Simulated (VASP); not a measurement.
# P2W with r2SCAN: from relaxation to properties, part 2 of 5

What structure and properties does r2SCAN give P2W, and how near are they to the measured ones? The start is a cell from a database of measured crystal structures.

VASP 6.6.1, plane waves and PAW; the level of theory is named at each step.

So far. Step 2 (Full relaxation (r2SCAN)): It ends with a largest force of 0.006 eV/Å and a pressure of 0.00 GPa. The volume lies +0.5 % from that of the database's start. The relaxed cell has a, b, c = 3.179, 11.159, 4.977 Å (conventional setting).

### Step 3. Single point with fields (r2SCAN)

Level of this step: r2SCAN; plane waves and PAW (P, W) (VASP).

The relaxed cell gets a fresh self-consistent run, on a basis set for its own volume, to fix the density and to check the remaining stress.

INCAR reads:

```
SYSTEM = P2W
PREC = Accurate
ENCUT = 400
EDIFF = 1E-06
NELM = 100
ISMEAR = 0
SIGMA = 0.05
LREAL = .FALSE.
ALGO = Normal
METAGGA = R2SCAN
LASPH = .TRUE.
NBANDS = 22
LORBIT = 11
LWAVE = .FALSE.
LCHARG = .TRUE.
ISIF = 2
LELF = .TRUE.
LVHAR = .TRUE.
```

POSCAR reads:

```
P2W
1.0
    1.5894167990     -5.5793642284      0.0000000000
    1.5894167990      5.5793642284      0.0000000000
    0.0000000000      0.0000000000      4.9769916048
P W
4 2
Direct
    0.5694726330      0.4305273670      0.1173327580
    0.4305273670      0.5694726330      0.6173327580
    0.7006275168      0.2993724832      0.8005766715
    0.2993724832      0.7006275168      0.3005766715
    0.9066241330      0.0933758670      0.9990905705
    0.0933758670      0.9066241330      0.4990905705
```

KPOINTS reads:

```
Automatic mesh
0
Gamma
9 9 6
0 0 0
```

Potentials, in the order of the species: P and W (PBE family, release 64).

Started as:

```bash
mpirun -np 4 vasp_std
```

What it wrote:

```text
[banner, memory and clock lines left out]
running    4 mpi-ranks, on    1 nodes
 distrk:  each k-point on    4 cores,    1 groups
 distr:  one band on    1 cores,    4 groups

 POSCAR found type information on POSCAR P W
 POSCAR found :  2 types and       6 ions
 [... a notice as in an earlier step ...]

 LDA part: xc-table for (None), standard interpolation
|                                                                             |
|           W    W    AA    RRRRR   N    N  II  N    N   GGGG   !!!           |
|           W    W   A  A   R    R  NN   N  II  NN   N  G    G  !!!           |
|           W    W  A    A  R    R  N N  N  II  N N  N  G       !!!           |
|           W WW W  AAAAAA  RRRRR   N  N N  II  N  N N  G  GGG   !            |
|           WW  WW  A    A  R   R   N   NN  II  N   NN  G    G                |
|           W    W  A    A  R    R  N    N  II  N    N   GGGG   !!!           |
|                                                                             |
|     The number of bands has been changed from the values supplied in        |
|     The orbitals not found in the WAVECAR file will be initialized with     |
|     random numbers, which is usually adequate. For correlated               |
|     calculations, however, you should redo the groundstate calculation.     |
|     I found NBANDS = 22. Now, NBANDS = 24.                                  |
|                                                                             |

 POSCAR, INCAR and KPOINTS ok, starting setup
 FFT: planning ... GRIDC
 FFT: planning ... GRID_SOFT
 FFT: planning ... GRID
 WAVECAR not read
 entering main loop
       N       E                     dE             d eps       ncg     rms          rms(c)
DAV:   1     0.498967652749E+00    0.49897E+00   -0.12287E+04  4800   0.996E+02
DAV:   2    -0.137179523297E+03   -0.13768E+03   -0.12755E+03  6112   0.229E+02
DAV:   3    -0.145217518675E+03   -0.80380E+01   -0.77823E+01  6672   0.510E+01
DAV:   4    -0.145381287338E+03   -0.16377E+00   -0.16321E+00  6176   0.794E+00
DAV:   5    -0.145386451866E+03   -0.51645E-02   -0.51616E-02  6952   0.114E+00    0.336E+01
DAV:   6    -0.141291321322E+03    0.40951E+01   -0.56581E+00  7136   0.121E+01    0.156E+01
DAV:   7    -0.141296500254E+03   -0.51789E-02   -0.10679E+00  6448   0.699E+00    0.971E+00
DAV:   8    -0.141269357320E+03    0.27143E-01   -0.19248E-01  6840   0.288E+00    0.928E-01
DAV:   9    -0.141269090122E+03    0.26720E-03   -0.15043E-02  6136   0.782E-01    0.646E-01
DAV:  10    -0.141269827176E+03   -0.73705E-03   -0.28744E-03  6560   0.294E-01    0.309E-01
DAV:  11    -0.141269793146E+03    0.34031E-04   -0.23793E-04  6104   0.909E-02    0.225E-01
DAV:  12    -0.141269852585E+03   -0.59439E-04   -0.85019E-05  6776   0.654E-02    0.215E-02
DAV:  13    -0.141269850979E+03    0.16061E-05   -0.73773E-06  6208   0.194E-02    0.118E-02
DAV:  14    -0.141269850558E+03    0.42100E-06   -0.13051E-06  4328   0.797E-03
   1 F= -.14126985E+03 E0= -.14126911E+03  d E =-.147845E-02
```

It took 4.5 min on 4 MPI ranks of AMD EPYC 7R13 (Zen 3), shared host; peak memory 0.68 GiB.

Parts of OUTCAR (step 3):

```text
  LATTYP: Found a base centered orthorhombic cell.
 ALAT       =     3.1788335980
 B/A-ratio  =     3.5103216676
 C/A-ratio  =     1.5656659751

 Found    100 irreducible k-points:

   k-points           NKPTS =    100   k-points in BZ     NKDIM =    100   number of bands    NBANDS=     24

   ENCUT  =  400.0 eV  29.40 Ry    5.42 a.u.   9.46  9.46  8.12*2*pi/ulx,y,z

   NELECT =      32.0000    total number of electrons

 E-fermi :   9.1145

 k-point     1 :       0.0000    0.0000    0.0000
  band No.  band energies     occupation
    ...
     12       6.4193      2.00000
     13       6.7381      2.00000
     14       7.4946      2.00000
     15       7.9298      2.00000
     16       8.0234      2.00000
     17       9.4525      0.00000
     18      10.3932      0.00000
     19      10.5451      0.00000
     20      11.2839      0.00000
     21      11.9931      0.00000
    ...

 k-point     2 :       0.1111    0.0000    0.0000
  band No.  band energies     occupation
    ...
     12       6.3919      2.00000
     13       6.6183      2.00000
     14       7.3290      2.00000
     15       8.0730      2.00000
     16       8.4202      2.00000
     17       9.8754      0.00000
     18      10.1638      0.00000
     19      10.9500      0.00000
     20      11.3777      0.00000
     21      11.9650      0.00000
    ...

  Total       -0.0126982      0.0160584      0.0006638      0.0000000      0.0000000      0.0000000
  in kB       -0.2304799      0.2914690      0.0120489      0.0000000      0.0000000      0.0000000
  external PRESSURE =       0.0243460 kB  Pullay stress =       0.0000000 kB

 POSITION                                       TOTAL-FORCE (eV/Angst)
 -----------------------------------------------------------------------------------
      1.58942     -0.77523      0.58396         0.000000      0.002137     -0.003151
      1.58942      0.77523      3.07246         0.000000     -0.002137     -0.003151
      1.58942     -2.23875      3.98446         0.000000     -0.000290      0.005981
      1.58942      2.23875      1.49597         0.000000      0.000290      0.005981
      1.58942     -4.53741      4.97247         0.000000      0.004754     -0.002830
      1.58942      4.53741      2.48397         0.000000     -0.004754     -0.002830
 -----------------------------------------------------------------------------------
    total drift:                               -0.000000     -0.000000     -0.000288

  FREE ENERGIE OF THE ION-ELECTRON SYSTEM (eV)
  ---------------------------------------------------
  free  energy   TOTEN  =      -141.2698505579 eV

  energy  without entropy=     -141.2683721033  energy(sigma->0) =     -141.26911133

 total charge
# of ion       s       p       d       tot
------------------------------------------
    1        1.017   1.486   0.000   2.503
    2        1.017   1.486   0.000   2.503
    3        1.026   1.480   0.000   2.505
    4        1.026   1.480   0.000   2.505
    5        0.539   0.681   4.416   5.636
    6        0.539   0.681   4.416   5.636
--------------------------------------------------
tot          5.164   7.293   8.831  21.288

[... 4 parts as in an earlier step ...]

[... 7 further parts left out ...]
```

This step gave:

- SCF cycles: 14
- bands: 24
- free energy (TOTEN): -141.2699 eV
- energy at zero smearing: -141.2691 eV
- pressure: 0.002435 GPa

Valence electrons inside each PAW sphere by angular momentum. Sphere charges, by row:

```tsv
atom	s (e)	p (e)	d (e)	tot (e)
P1	1.017	1.486	0	2.503
P2	1.017	1.486	0	2.503
P3	1.026	1.48	0	2.505
P4	1.026	1.48	0	2.505
W5	0.539	0.681	4.416	5.636
W6	0.539	0.681	4.416	5.636
```

Valence density in the bc plane of the conventional cell at fractional x = 0.000, with atoms of P and W within 0.2 Å of it. It is the smooth field of the valence electrons, not physical close to the nuclei.

Ten even steps from '0' (-0.20 e/Å³) to '9' (0.90 e/Å³), each cell a mean:
```
5788766677998665444332222222233
4567656974786433455432222322233
4455446850475334577642223333333
4443334665774335667743223444444
4333223457764447612753223456764
4332222234444457735975334577875
4322222223333445778997655678987
4322222222334444456897787667776
3333333222345654334672288556654
3333333322358875334673376444444
4465543322466357534588664333334
4687654333575048644456533222334
5799865445799677544443322222234
```
Columns run along b (11.2 Å), rows up along c (5.0 Å), edges of the conventional cell, whose origin can differ from the input's. Atoms in or near the plane, at fractional coordinates: P at (0.43, 0.12), P at (0.57, 0.62), P at (0.30, 0.80), P at (0.70, 0.30), W at (0.09, 0.00), W at (0.91, 0.50).

ELF in the bc plane of the conventional cell at fractional x = 0.000, with atoms of P and W within 0.2 Å of it. It is the smooth field of the valence electrons, not physical close to the nuclei.

Ten even steps from '0' (0.00) to '9' (0.89), each cell a mean:
```
2100026987999666544431100000123
3101138974676422457631001221134
3222248962354213578851012332234
3332247865775235557762013322233
2322113568875357523663112210111
1211000246664468745886333210000
2210000012344457768998776310001
3311111001245544447997799510002
4422232100268753114653499622112
4432233200378865213664489632223
2221123201476446534788776422233
1000022223685248744677642101222
1000023556898568754454310000122
```
Columns run along b (11.2 Å), rows up along c (5.0 Å), edges of the conventional cell, whose origin can differ from the input's. Atoms in or near the plane, at fractional coordinates: P at (0.43, 0.12), P at (0.57, 0.62), P at (0.30, 0.80), P at (0.70, 0.30), W at (0.09, 0.00), W at (0.91, 0.50).

Electrostatic potential energy in the bc plane of the conventional cell at fractional x = 0.000, with atoms of P and W within 0.2 Å of it. With pseudopotentials it is smooth inside the atoms' cores, unlike the true potential.

Ten even steps from '0' (-85 eV) to '9' (3 eV), each cell a mean:
```
8766689875688789999999999999999
8777789720269999999999999999999
9988899600059999878999999999999
9999999731379998522699999998889
9999999987899997200389999987778
9999999999999998300489999876667
8999999999999999755788899876567
9999999999999999998863368876678
9999999999999999999830038988788
9999999999986568999830048999999
9887899999972016999974479999999
8766789999961005999998899999999
8665679999974137999999999999999
```
Columns run along b (11.2 Å; values clipped at the 3rd and 97th percentile), rows up along c (5.0 Å), edges of the conventional cell, whose origin can differ from the input's. Atoms in or near the plane, at fractional coordinates: P at (0.43, 0.12), P at (0.57, 0.62), P at (0.30, 0.80), P at (0.70, 0.30), W at (0.09, 0.00), W at (0.91, 0.50).

In this run the pressure is 0.00 GPa, small enough to go on.

### Step 4. Bands along the symmetry lines (r2SCAN)

Levels along the symmetry lines show where the bands peak and cross; KPOINTS_OPT computes them in the converged potential.

INCAR reads:

```
SYSTEM = P2W
PREC = Accurate
ENCUT = 400
EDIFF = 1E-06
NELM = 100
ISMEAR = 0
SIGMA = 0.05
LREAL = .FALSE.
ALGO = Normal
METAGGA = R2SCAN
LASPH = .TRUE.
NBANDS = 32
LORBIT = 11
LWAVE = .FALSE.
LCHARG = .FALSE.
KPAR = 4
```

POSCAR is that of step 3.

KPOINTS is that of step 3.

KPOINTS_OPT reads:

```
Line mode
16
Line-mode
Reciprocal
  0.00000000   0.00000000   0.00000000 GAMMA
  0.27028832   0.27028832   0.00000000 X

  0.27028832   0.27028832   0.00000000 X
  0.00000000   0.50000000   0.00000000 S

  0.00000000   0.50000000   0.00000000 S
  0.00000000   0.50000000   0.50000000 R

  0.00000000   0.50000000   0.50000000 R
  0.27028832   0.27028832   0.50000000 A

  0.27028832   0.27028832   0.50000000 A
  0.00000000   0.00000000   0.50000000 Z

  0.00000000   0.00000000   0.50000000 Z
  0.00000000   0.00000000   0.00000000 GAMMA

  0.00000000   0.00000000   0.00000000 GAMMA
 -0.50000000   0.50000000   0.00000000 Y

 -0.50000000   0.50000000   0.00000000 Y
 -0.27028832   0.72971168   0.00000000 X1

 -0.27028832   0.72971168   0.00000000 X1
 -0.27028832   0.72971168   0.50000000 A1

 -0.27028832   0.72971168   0.50000000 A1
 -0.50000000   0.50000000   0.50000000 T

 -0.50000000   0.50000000   0.50000000 T
 -0.50000000   0.50000000   0.00000000 Y

  0.00000000   0.00000000   0.50000000 Z
 -0.50000000   0.50000000   0.50000000 T
```

Started as:

```bash
mpirun -np 4 vasp_std
```

What it wrote:

```text
[banner, memory and clock lines left out]
running    4 mpi-ranks, on    1 nodes
 distrk:  each k-point on    1 cores,    4 groups
 distr:  one band on    1 cores,    1 groups

 POSCAR found type information on POSCAR P W
 POSCAR found :  2 types and       6 ions
 [... a notice as in an earlier step ...]

 LDA part: xc-table for (None), standard interpolation
 POSCAR, INCAR and KPOINTS ok, starting setup
 FFT: planning ... GRIDC
 FFT: planning ... GRID_SOFT
 FFT: planning ... GRID
 WAVECAR not read
 entering main loop
       N       E                     dE             d eps       ncg     rms          rms(c)
DAV:   1    -0.117762384248E+02   -0.11776E+02   -0.11814E+04  6400   0.748E+02
DAV:   2    -0.138696531861E+03   -0.12692E+03   -0.11709E+03  7632   0.184E+02
DAV:   3    -0.145301032052E+03   -0.66045E+01   -0.64346E+01  8568   0.384E+01
DAV:   4    -0.145385134920E+03   -0.84103E-01   -0.83968E-01  7712   0.498E+00
DAV:   5    -0.145386488903E+03   -0.13540E-02   -0.13537E-02  8672   0.578E-01    0.335E+01
DAV:   6    -0.141287665276E+03    0.40988E+01   -0.28359E+00  8488   0.908E+00    0.152E+01
DAV:   7    -0.141291580270E+03   -0.39150E-02   -0.62882E-01  8072   0.543E+00    0.979E+00
DAV:   8    -0.141269355403E+03    0.22225E-01   -0.11840E-01  8472   0.211E+00    0.847E-01
DAV:   9    -0.141269196173E+03    0.15923E-03   -0.13241E-02  7656   0.645E-01    0.724E-01
DAV:  10    -0.141269840206E+03   -0.64403E-03   -0.24065E-03  8512   0.204E-01    0.324E-01
DAV:  11    -0.141269774752E+03    0.65454E-04   -0.21131E-04  7640   0.696E-02    0.268E-01
DAV:  12    -0.141269851975E+03   -0.77223E-04   -0.90363E-05  8184   0.566E-02    0.230E-02
DAV:  13    -0.141269850996E+03    0.97946E-06   -0.66446E-06  7840   0.163E-02
   1 F= -.14126985E+03 E0= -.14126911E+03  d E =-.147770E-02
 Start KPOINTS_OPT (optional k-point list driver)
k-point batch [1-100\192]
       N       E                     dE             ncg
DAV:   1     0.231059654952E+05   -0.52403E+05     6400
DAV:   2     0.103624947980E+05   -0.12743E+05     7656
DAV:   3     0.972956603015E+04   -0.63293E+03     8320
DAV:   4     0.972259120810E+04   -0.69748E+01     7576
DAV:   5     0.972248800523E+04   -0.10320E+00     8576
DAV:   6     0.972248549994E+04   -0.25053E-02     7592
DAV:   7     0.972248542392E+04   -0.76024E-04     8216
DAV:   8     0.972248542116E+04   -0.27558E-05     5384
DAV:   9     0.972248542086E+04   -0.30082E-06     5400
k-point batch [101-192\192]
       N       E                     dE             ncg
DAV:   1     0.221992386457E+05   -0.37082E+05     5888
DAV:   2     0.100950590946E+05   -0.12104E+05     7024
DAV:   3     0.947161175143E+04   -0.62345E+03     7800
DAV:   4     0.946452307238E+04   -0.70887E+01     7072
DAV:   5     0.946441987335E+04   -0.10320E+00     7904
DAV:   6     0.946441745499E+04   -0.24184E-02     7072
DAV:   7     0.946441738734E+04   -0.67649E-04     7600
DAV:   8     0.946441738510E+04   -0.22469E-05     5288
DAV:   9     0.946441738482E+04   -0.28030E-06     5080
```

It took 9 min on 4 MPI ranks; peak memory 1.5 GiB.

Parts of OUTCAR (step 4):

```text
 Found    100 irreducible k-points:

   k-points           NKPTS =    100   k-points in BZ     NKDIM =    100   number of bands    NBANDS=     32

   NELECT =      32.0000    total number of electrons

 E-fermi :   9.1147

 k-point     1 :       0.0000    0.0000    0.0000
  band No.  band energies     occupation
    ...
     12       6.4194      2.00000
     13       6.7383      2.00000
     14       7.4947      2.00000
     15       7.9300      2.00000
     16       8.0236      2.00000
     17       9.4526      0.00000
     18      10.3934      0.00000
     19      10.5453      0.00000
     20      11.2838      0.00000
     21      11.9932      0.00000
    ...

 k-point     2 :       0.1111    0.0000    0.0000
  band No.  band energies     occupation
    ...
     12       6.3921      2.00000
     13       6.6185      2.00000
     14       7.3291      2.00000
     15       8.0733      2.00000
     16       8.4204      2.00000
     17       9.8756      0.00000
     18      10.1639      0.00000
     19      10.9502      0.00000
     20      11.3777      0.00000
     21      11.9650      0.00000
    ...

  Total       -0.0098837      0.0169638      0.0021246      0.0000000      0.0000000      0.0000000
  in kB       -0.1793945      0.3079027      0.0385637      0.0000000      0.0000000      0.0000000
  external PRESSURE =       0.0556906 kB  Pullay stress =       0.0000000 kB

 POSITION                                       TOTAL-FORCE (eV/Angst)
 -----------------------------------------------------------------------------------
      1.58942     -0.77523      0.58396         0.000000      0.002414     -0.003244
      1.58942      0.77523      3.07246         0.000000     -0.002414     -0.003244
      1.58942     -2.23875      3.98446         0.000000     -0.000201      0.005639
      1.58942      2.23875      1.49597         0.000000      0.000201      0.005639
      1.58942     -4.53741      4.97247         0.000000      0.004755     -0.002395
      1.58942      4.53741      2.48397         0.000000     -0.004755     -0.002395
 -----------------------------------------------------------------------------------
    total drift:                               -0.000000     -0.000000     -0.000575

  FREE ENERGIE OF THE ION-ELECTRON SYSTEM (eV)
  ---------------------------------------------------
  free  energy   TOTEN  =      -141.2698509959 eV

  energy  without entropy=     -141.2683733004  energy(sigma->0) =     -141.26911215

 total charge
# of ion       s       p       d       tot
------------------------------------------
    1        1.017   1.486   0.000   2.503
    2        1.017   1.486   0.000   2.503
    3        1.026   1.480   0.000   2.506
    4        1.026   1.480   0.000   2.506
    5        0.539   0.681   4.416   5.636
    6        0.539   0.681   4.416   5.636
--------------------------------------------------
tot          5.164   7.293   8.831  21.288

[... 8 parts as in an earlier step ...]

[... 5 further parts left out ...]
```

Spin-orbit coupling is off here; with elements this heavy it splits and shifts levels by tenths of an eV or more.

This step gave:

```
SCF cycles   : 13
bands        : 32
Fermi energy : 9.115 eV
pressure     : 0.005569 GPa
```

Electronic bands along the path, in eV, zero at the Fermi level; # counts the bands kept:

```tsv
point	#9	#10	#11	#12	#13	#14	#15	#16
Γ	-2.38	-1.62	-1.18	-1.09	0.34	1.28	1.43	2.17
0.53 of the way	-3.19	-2.51	-1.13	0.00	1.29	1.60	2.06	2.74
X	-3.37	-2.53	-2.04	0.09	1.59	2.14	2.89	2.93
0.53 of the way	-3.31	-2.80	-1.88	0.17	1.43	2.33	2.91	3.00
S	-3.12	-3.03	-1.77	0.21	1.29	2.43	2.89	3.04
0.47 of the way	-3.25	-3.23	-1.59	-0.20	1.65	2.16	2.61	2.90
R	-3.50	-3.50	-1.09	-1.09	1.52	1.52	2.78	2.78
0.47 of the way	-3.43	-3.43	-1.16	-1.16	1.74	1.74	2.80	2.80
A	-3.39	-3.39	-1.26	-1.26	2.04	2.04	2.77	2.77
0.53 of the way	-2.21	-2.21	-1.13	-1.13	0.94	0.94	2.28	2.28
Z	-1.23	-1.23	-0.30	-0.30	1.05	1.05	1.98	1.98
0.53 of the way	-1.55	-1.44	-1.25	-0.52	0.58	1.40	1.51	2.59
Γ	-2.38	-1.62	-1.18	-1.09	0.34	1.28	1.43	2.17
0.53 of the way	-2.28	-1.87	-0.90	-0.79	0.17	0.54	0.92	2.66
Y	-1.83	-1.64	-1.36	-0.88	-0.23	0.59	1.15	2.25
0.53 of the way	-2.22	-1.97	-1.87	-1.04	0.58	1.46	2.64	3.07
X1	-3.37	-2.53	-2.04	0.09	1.59	2.14	2.89	2.93
0.53 of the way	-3.28	-2.81	-1.85	-0.49	1.89	1.97	2.60	2.96
A1	-3.39	-3.39	-1.26	-1.26	2.04	2.04	2.77	2.77
0.47 of the way	-2.71	-2.71	-1.52	-1.52	1.68	1.68	2.38	2.38
T	-1.83	-1.83	-1.27	-1.27	1.10	1.10	2.80	2.80
0.47 of the way	-2.34	-1.64	-1.20	-1.05	1.02	1.19	1.22	2.60
Y	-1.83	-1.64	-1.36	-0.88	-0.23	0.59	1.15	2.25
jump to Z	-1.23	-1.23	-0.30	-0.30	1.05	1.05	1.98	1.98
0.47 of the way	-1.64	-1.64	-0.77	-0.77	1.13	1.13	2.41	2.41
T	-1.83	-1.83	-1.27	-1.27	1.10	1.10	2.80	2.80
```

Of the projections kept (P, W), the largest for each band there; the rest of the weight can lie on other orbitals:

```tsv
point	#9	#10	#11	#12	#13	#14	#15	#16
Γ	W 0.80	W 0.80	W 0.90	W 0.76	W 0.85	W 0.67	W 0.92	W 0.63
X	W 0.57	P 0.50	W 0.87	W 0.91	P 0.53	W 0.92	W 0.84	W 0.84
S	W 0.60	P 0.50	W 0.83	W 0.95	W 0.61	W 0.94	W 0.97	W 0.81
R	P 0.51	P 0.51	W 0.92	W 0.92	W 0.63	W 0.63	W 0.95	W 0.95
A	W 0.61	W 0.61	W 0.90	W 0.90	W 0.63	W 0.63	W 0.94	W 0.94
Z	W 0.65	W 0.65	W 0.88	W 0.88	W 0.62	W 0.62	P 0.63	P 0.63
```

There is no gap at this level.

(Continued in part 3 of 5.)

[Lines on the potential files, build, host, timing and source positions are cut from VASP's logs without a mark.]

[Logs are printed without paths, hosts, clocks, repeated set-up lines and the standing remarks that a program may print on its own settings, such as how far it seeks lower states.]

[Hosts, paths, dates, database ids (printed as entryN), source tags and the programs' standing remarks are cut or masked in the printed files.]

[A measured line is paired with the nearest computed mode of its activity, which favours agreement.]

[In band tables of VASP the shares of atoms and orbitals are scaled to a sum of 1 inside the atoms' spheres.]
